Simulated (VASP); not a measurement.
# KLuS2 (R-3m) in VASP: a series of runs

KLuS2 is run at these levels: r2SCAN; tasks: single point.

All numbers are computed with VASP 6.6.1; they aren't measurements. Logs are shortened: lines on timing, memory, paths and dates and some standing lists are left out, and cuts for length are marked.

## (1) The cell of the first run

The structure is trigonal, space group R-3m (No. 166). Conventional cell: a = 3.952 Å, b = 3.952 Å, c = 21.904 Å, α = 90.00°, β = 90.00°, γ = 120.00°. Within 4.4 Å of K (site symmetry -3m) lie 6 S at 3.17 Å and 6 K at 3.95 Å and 6 Lu at 4.31 Å. Within 3.6 Å of Lu (site symmetry -3m) lie 6 S at 2.71 Å. S (site symmetry 3m) has 3 Lu at 2.71 Å and 3 K at 3.17 Å and 3 S at 3.70 Å within 3.7 Å.

## (2) Single point, r2SCAN

File POSCAR:

```
KLuS2
1.0
    1.9758747515      1.1407718213      7.3014724518
   -1.9758747515      1.1407718213      7.3014724518
    0.0000000000     -2.2815436377      7.3014724526
K Lu S
1 1 2
Direct
    0.0000000000      0.0000000000      0.0000000000
    0.5000000000      0.5000000000      0.5000000000
    0.2330945936      0.2330945936      0.2330945936
    0.7669054064      0.7669054064      0.7669054064
```

File INCAR.step1:

```
ALGO = Normal ; EDIFF = 1E-4
ENCUT = 520 ; GGA = PE
ISMEAR = -1 ; LASPH = True
LCHARG = False ; LREAL = False
LWAVE = True ; NBANDS = 31
NELM = 60 ; PREC = Accurate
SIGMA = 0.02
```

File INCAR.step2:

```
ALGO = Normal ; EDIFF = 1E-6
ENCUT = 520 ; ISIF = 2
ISMEAR = -1 ; ISTART = 1
LASPH = True ; LCHARG = True
LELF = True ; LMIXTAU = True
LREAL = False ; LVHAR = True
LWAVE = False ; METAGGA = R2SCAN
NBANDS = 31 ; NELM = 60
PREC = Accurate ; SIGMA = 0.02
```

File KPOINTS:

```
k-points
0
Gamma
  8 8 8
```

Potentials or basis: VASP PAW PBE potentials, release 64 (K_sv, Lu, S).

Run with:

```sh
> cat potpaw_PBE.64/K_sv/POTCAR potpaw_PBE.64/Lu/POTCAR potpaw_PBE.64/S/POTCAR > POTCAR
> cp INCAR.step1 INCAR
> mpirun -np 1 vasp_std > vasp.out
> cp INCAR.step2 INCAR
> mpirun -np 1 vasp_std > vasp.out
```

OUTCAR:

```text
EDIFF = 1E-6
   ENCUT = 520
   ISIF = 2
   ISMEAR = -1
   ISTART = 1
   LASPH = True
   LREAL = False
   METAGGA = R2SCAN
   NELM = 60
   PREC = Accurate

 ion  position               nearest neighbor table
   1  0.000  0.000  0.000-   4 3.17   4 3.17   3 3.17   3 3.17   4 3.17   3 3.17
   2  0.500  0.500  0.500-   3 2.71   3 2.71   4 2.71   4 2.71   3 2.71   4 2.71
   3  0.233  0.233  0.233-   2 2.71   2 2.71   2 2.71   1 3.17   1 3.17   1 3.17
   4  0.767  0.767  0.767-   2 2.71   2 2.71   2 2.71   1 3.17   1 3.17   1 3.17

  LATTYP: Found a trigonal (rhomboedric) cell.
 ALAT       =     7.6496366807
 COS(alpha) =     0.8665657861

  Lattice vectors:

 A1 = (   1.9758747515,   1.1407718213,   7.3014724518)
 A2 = (  -1.9758747515,   1.1407718213,   7.3014724518)
 A3 = (   0.0000000000,  -2.2815436377,   7.3014724526)

Analysis of symmetry for initial positions (statically):
=====================================================================
 Subroutine PRICEL returns:
 Original cell was already a primitive cell.

 Routine SETGRP: Setting up the symmetry group for a
 trigonal (rhombohedral) supercell.

 Subroutine GETGRP returns: Found 12 space group operations
 (whereof 12 operations were pure point group operations)
 out of a pool of 12 trial point group operations.

The static configuration has the point symmetry D_3d.

Analysis of symmetry for dynamics (positions and initial velocities):
=====================================================================
 Subroutine PRICEL returns:
 Original cell was already a primitive cell.

 Routine SETGRP: Setting up the symmetry group for a
 trigonal (rhombohedral) supercell.

 Subroutine GETGRP returns: Found 12 space group operations
 (whereof 12 operations were pure point group operations)
 out of a pool of 12 trial point group operations.

The dynamic configuration has the point symmetry D_3d.

 Subroutine INISYM returns: Found 12 space group operations
 (whereof 12 operations are pure point group operations),
 and found     1 'primitive' translations

----------------------------------------------------------------------------------------

                                     Primitive cell

  volume of cell :      98.7461

  direct lattice vectors                    reciprocal lattice vectors
     1.975874751  1.140771821  7.301472452     0.253052477  0.146099916  0.045652892
    -1.975874751  1.140771821  7.301472452    -0.253052477  0.146099916  0.045652892
     0.000000000 -2.281543638  7.301472453     0.000000000 -0.292199831  0.045652892

  length of vectors
     7.649636681  7.649636681  7.649636681     0.295744701  0.295744701  0.295744701

  position of ions in fractional coordinates (direct lattice)
     0.000000000  0.000000000  0.000000000
     0.500000000  0.500000000  0.500000000
     0.233094594  0.233094594  0.233094594
     0.766905406  0.766905406  0.766905406

  ion indices of the primitive-cell ions
   primitive index   ion index
                 1           1
                 2           2
                 3           3
                 4           4

----------------------------------------------------------------------------------------

 KPOINTS: k-points

Automatic generation of k-mesh.
 Grid dimensions read from file:
 generate k-points for:    8    8    8

 Generating k-lattice:

  Cartesian coordinates                     Fractional coordinates (reciprocal lattice)
     0.031631560  0.018262489  0.005706611     0.125000000  0.000000000  0.000000000
    -0.031631560  0.018262489  0.005706611     0.000000000  0.125000000  0.000000000
     0.000000000 -0.036524979  0.005706612     0.000000000  0.000000000  0.125000000

  Length of vectors
     0.036968088  0.036968088  0.036968088

  Shift w.r.t. Gamma in fractional coordinates (k-lattice)
     0.000000000  0.000000000  0.000000000

 Subroutine IBZKPT returns following result:
 ===========================================

 Found     65 irreducible k-points:

 Following reciprocal coordinates:
            Coordinates               Weight
  0.000000  0.000000  0.000000      1.000000
  0.125000  0.000000  0.000000      6.000000
  0.250000  0.000000  0.000000      6.000000
  0.375000  0.000000  0.000000      6.000000
  0.500000  0.000000  0.000000      3.000000
  0.125000  0.125000  0.000000      6.000000
[... 16 lines left out ...]
  0.250000  0.125000  0.125000      6.000000
  0.375000  0.125000  0.125000      6.000000
 [... further k-points ...]
   k-points           NKPTS =     65   k-points in BZ     NKDIM =     65   number of bands    NBANDS=     31
   number of dos      NEDOS =    301   number of ions     NIONS =      4
   total plane-waves  NPLWV = 216000
   dimension x,y,z NGX =    60 NGY =   60 NGZ =   60
   dimension x,y,z NGXF=   120 NGYF=  120 NGZF=  120
   ions per type =               1   1   2
   NGX,Y,Z   is equivalent  to a cutoff of  13.04, 13.04, 13.04 a.u.
   NGXF,Y,Z  is equivalent  to a cutoff of  26.08, 26.08, 26.08 a.u.
 SYSTEM =  unknown system
   PREC   = accura    normal or accurate (medium, high low for compatibility)
   ISTART =      1    job   : 0-new  1-cont  2-samecut
   ICHARG =      0    charge: 1-file 2-atom 10-const
   ISPIN  =      1    spin polarized calculation?
   LNONCOLLINEAR =      F non collinear calculations
   LSORBIT =      F    spin-orbit coupling
   LASPH  =      T    aspherical Exc in radial PAW
   ENCUT  =  520.0 eV  38.22 Ry    6.18 a.u.  14.22 14.22 14.22*2*pi/ulx,y,z
   NELM   =     60;   NELMIN=  2; NELMDL=  0     # of ELM steps
   EDIFF  = 0.1E-05   stopping-criterion for ELM
   LREAL  =      F    real-space projection
   EDIFFG = 0.1E-04   stopping-criterion for IOM
   NSW    =      0    number of steps for IOM
   IBRION =     -1    ionic relax: 0-MD 1-quasi-New 2-CG
   NFREE  =      0    steps in history (QN), initial steepest desc. (CG)
   ISIF   =      2    stress and relaxation
   ISYM   =      2    0-nonsym 1-usesym 2-fastsym
   POTIM  = 0.5000    time-step for ionic-motion
   TEBEG  =    0.0;   TEEND  =   0.0 temperature during run
   PSTRESS=    0.0 pullay stress
   NELECT =      46.0000    total number of electrons
   NUPDOWN=      -1.0000    fix difference up-down
   EMIN   =  10.00;   EMAX   =-10.00  energy-range for DOS
   EFERMI =   0.00;   METHOD = LEGACY
   ISMEAR =    -1;   SIGMA  =   0.02  broadening in eV -4-tet -1-fermi 0-gaus
   EFERMI_NEDOS =   21; number of points for ismear=-14 and -15
   IALGO  =     38    algorithm
   IMIX   =      4    mixing-type and parameters
     AMIX     =   0.40;   BMIX     =  1.00
     AMIX_MAG =   1.60;   BMIX_MAG =  1.00
  volume/ion in A,a.u.               =      24.69       166.59
  Fermi-wavevector in a.u.,A,eV,Ry     =   1.269076  2.398205 21.912900  1.610553
  Thomas-Fermi vector in A             =   2.402136
   LORBIT       =      0    0 simple, 1 ext, 2 COOP (PROOUT), +10 PAW based schemes
   METAGGA = R2SCAN    functional components
   LHFCALC =     F    Hartree Fock is set to
   AEXX    =    0.0000 exact exchange contribution
   IVDW    =     0    specifies the selected vdW correction
   LEPSILON=     F    determine dielectric tensor
   LRPA    =     F    only Hartree local field effects (RPA)
 non-spin polarized calculation
  energy-cutoff  :      520.00
  volume of cell :       98.75
 maximum number of plane-waves:      2698
 NGX is ok and might be reduce to    60
   NGX = 29   NGY = 29   NGZ = 29

 number of electron      46.0000005 magnetization

 Free energy of the ion-electron system (eV)
  ---------------------------------------------------
  ext. energy  EPLUGINS =         0.00000000
  ---------------------------------------------------
  free energy    TOTEN  =       -68.64557300 eV

  energy without entropy =      -68.64557300  energy(sigma->0) =      -68.64557300

 E-fermi :   1.9169     XC(G=0):  -9.8477

 val. band max:        1.4822206826   @ k =   0.0000   0.0000   0.0000
 cond. band min:       4.1910673658   @ k =   0.5000   0.5000   0.0000
 fundamental gap:      2.7088466832
 Fermi energy:         1.9169471169

 k-point     1 :       0.0000    0.0000    0.0000
  band No.  band energies     occupation
      1     -55.0795      2.00000
      2     -28.8230      2.00000
      3     -25.1486      2.00000
      4     -25.0334      2.00000
      5     -25.0334      2.00000
      6     -11.7567      2.00000
[... 23 lines left out ...]
     30       7.7422      0.00000
     31       8.9835      0.00000

 k-point     2 :       0.1250    0.0000    0.0000
  band No.  band energies     occupation
      1     -55.0790      2.00000
      2     -28.8191      2.00000
      3     -25.1444      2.00000
      4     -25.0528      2.00000
      5     -25.0376      2.00000
      6     -11.7282      2.00000
[... 23 lines left out ...]
     30       8.5669      0.00000
     31       9.0571      0.00000

 k-point     3 :       0.2500    0.0000    0.0000
  band No.  band energies     occupation
      1     -55.0779      2.00000
      2     -28.8097      2.00000
      3     -25.1345      2.00000
      4     -25.0988      2.00000
      5     -25.0476      2.00000
      6     -11.7066      2.00000
[... 23 lines left out ...]
     30       8.1367      0.00000
     31       9.4483      0.00000

 k-point     4 :       0.3750    0.0000    0.0000
  band No.  band energies     occupation
      1     -55.0768      2.00000
      2     -28.8003      2.00000
      3     -25.1461      2.00000
      4     -25.1226      2.00000
      5     -25.0575      2.00000
      6     -11.8296      2.00000
[... 635 lines left out ...]
     30       7.8148      0.00000
     31       8.9976      0.00000

 k-point    23 :       0.2500    0.1250    0.1250
  band No.  band energies     occupation
      1     -55.0790      2.00000
      2     -28.8192      2.00000
      3     -25.1443      2.00000
      4     -25.0528      2.00000
      5     -25.0376      2.00000
      6     -11.7519      2.00000
[... 23 lines left out ...]
     30       8.8200      0.00000
     31       9.0065      0.00000

 k-point    24 :       0.3750    0.1250    0.1250
  band No.  band energies     occupation
      1     -55.0779      2.00000
      2     -28.8097      2.00000
      3     -25.1345      2.00000
      4     -25.0988      2.00000
      5     -25.0476      2.00000
      6     -11.7000      2.00000
[... 23 lines left out ...]
     30       8.2969      0.00000
     31       9.0956      0.00000

 [... further k-points ...]

------------------------ aborting loop because EDIFF is reached ----------------------------------------

  FORCE on cell =-STRESS in cart. coord.  units (eV):
  Direction    XX          YY          ZZ          XY          YZ          ZX
  --------------------------------------------------------------------------------------
  -------------------------------------------------------------------------------------
  Total        0.1375958      0.1375958      0.1024209      0.0000000     -0.0000000      0.0000000
  in kB        2.2325226      2.2325226      1.6618018      0.0000000     -0.0000000      0.0000000
  external PRESSURE =       2.0422823 kB  Pullay stress =       0.0000000 kB

 VOLUME and BASIS-vectors are now :
 -----------------------------------------------------------------------------
  energy-cutoff  :      520.00
  volume of cell :       98.75
      direct lattice vectors                 reciprocal lattice vectors
     1.975874751  1.140771821  7.301472452     0.253052477  0.146099916  0.045652892
    -1.975874751  1.140771821  7.301472452    -0.253052477  0.146099916  0.045652892
     0.000000000 -2.281543638  7.301472453     0.000000000 -0.292199831  0.045652892

 POSITION                                       TOTAL-FORCE (eV/Angst)
 -----------------------------------------------------------------------------------
      0.00000      0.00000      0.00000        -0.000000      0.000000      0.000000
      0.00000      0.00000     10.95221         0.000000     -0.000000      0.000000
      0.00000      0.00000      5.10580        -0.000000      0.000000      0.033285
      0.00000      0.00000     16.79862        -0.000000     -0.000000     -0.033285
 -----------------------------------------------------------------------------------
    total drift:                                0.000000      0.000000     -0.000000

  FREE ENERGIE OF THE ION-ELECTRON SYSTEM (eV)
  ---------------------------------------------------
  free  energy   TOTEN  =       -68.6455729970 eV

  energy  without entropy=      -68.6455729970  energy(sigma->0) =      -68.64557300
```

Run time: 22 min. Hardware: 1 thread of Intel Xeon 6975P-C (Granite Rapids), shared host; peak memory 0.69 GiB.

What came out:

| Quantity | Value |
| --- | --- |
| Free energy | -68.6456 eV |
| Pressure | 0.2 GPa |
| Largest force | 0.033 eV/Å |
| Band gap on the k mesh | 2.71 eV (least direct gap 3.58 eV) |

Forces in eV/Å, atoms in the order of the input:
```
K    0.000  0.000  0.000
Lu   0.000  0.000  0.000
S    0.000  0.000  0.033
S    0.000  0.000 -0.033
```

Levels at points of the mesh, in eV from the valence-band top:
```tsv
k point	band 19	band 20	band 21	band 22	band 23	band 24	band 25	band 26	band 27	band 28
(0.00, 0.00, 0.00)	-1.75	-1.75	-0.32	0.00	0.00	4.12	4.18	4.18	4.38	6.14
(0.50, 0.00, 0.00)	-2.48	-1.56	-1.53	-1.26	-0.95	3.18	5.27	5.84	6.27	7.29
(0.50, 0.50, 0.00)	-2.35	-1.64	-1.60	-0.92	-0.87	2.71	5.50	5.93	6.20	6.70
(0.50, 0.50, 0.50)	-1.71	-1.71	-1.12	-0.10	-0.10	4.25	4.25	4.32	5.20	6.13
```

Caveat: the PAW data sets were made with another functional, which shifts forces and pressure a little; spin-orbit coupling is left out, which moves the levels of the heavy elements. r2SCAN opens gaps a little over a GGA but as a rule still falls short of measured ones.

(Part 1 of 2 ends here.)
